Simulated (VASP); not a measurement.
Wanted: the native input for a VASP 6.6.1 run.

| Quantity | Value |
| --- | --- |
| Task | single point |
| Functional | PBEsol |
| Potentials or basis | VASP PAW PBE potentials, release 64 (Li_sv, Mg) |
| Cutoff | 520 eV |
| k mesh | 14 × 14 × 14 |
| Occupations | gaussian, width 0.15 eV |
| Spin | no spin polarisation |
| Dipole correction | no |
| Further INCAR settings | ALGO = Fast; EDIFF = 1e-06; NBANDS = 10 |

The structure of LiMg lies in POSCAR:

```
LiMg
1.0
    3.5470942500      0.0000000000      0.0000000000
    0.0000000000      3.5470942500      0.0000000000
    0.0000000000      0.0000000000      3.3749795000
Li Mg
1 1
Direct
    0.0000000000      0.0000000000      0.0000000000
    0.5000000000      0.5000000000      0.5000000000
```

The cell comes from a database or a generator and needn't be the stable form of this composition.

The cell isn't the ideal one: strain +0.050 along x and y, -0.050 along z, atoms carried along.

One way to write it, as run:

INCAR

```
SYSTEM = LiMg
ALGO     = Fast           ! electronic algorithm
EDIFF    = 1E-6           ! SCF threshold, eV
ENCUT    = 520            ! plane-wave cutoff, eV
GGA      = PS             ! functional
ISIF     = 2              ! what is computed and relaxed
ISMEAR   = 0              ! smearing method
LASPH    = .True.         ! aspherical terms in the spheres
LCHARG   = .False.        ! write CHGCAR
LREAL    = .False.        ! projectors in reciprocal space
LWAVE    = .False.        ! write WAVECAR
NBANDS   = 10             ! bands
NELM     = 100            ! most SCF steps
PREC     = Accurate       ! precision mode
SIGMA    = 0.15           ! smearing width, eV
```

KPOINTS

```
k-points
0
Gamma
  14 14 14
  0 0 0
```

Potentials or basis: VASP PAW PBE potentials, release 64 (Li_sv, Mg).

Command:

```bash
$ cat potpaw_PBE.64/Li_sv/POTCAR potpaw_PBE.64/Mg/POTCAR > POTCAR
$ mpirun -np 1 vasp_std > vasp.out
```

Results of the run:

```
Band gap on the k mesh : none (metal or under the smearing width)
```

Wall time 120 s on 1 thread of Intel(R) Xeon(R) Platinum 8259CL CPU @ 2.50GHz (Skylake/Cascade Lake) (shared host), peak memory 0.25 GiB.
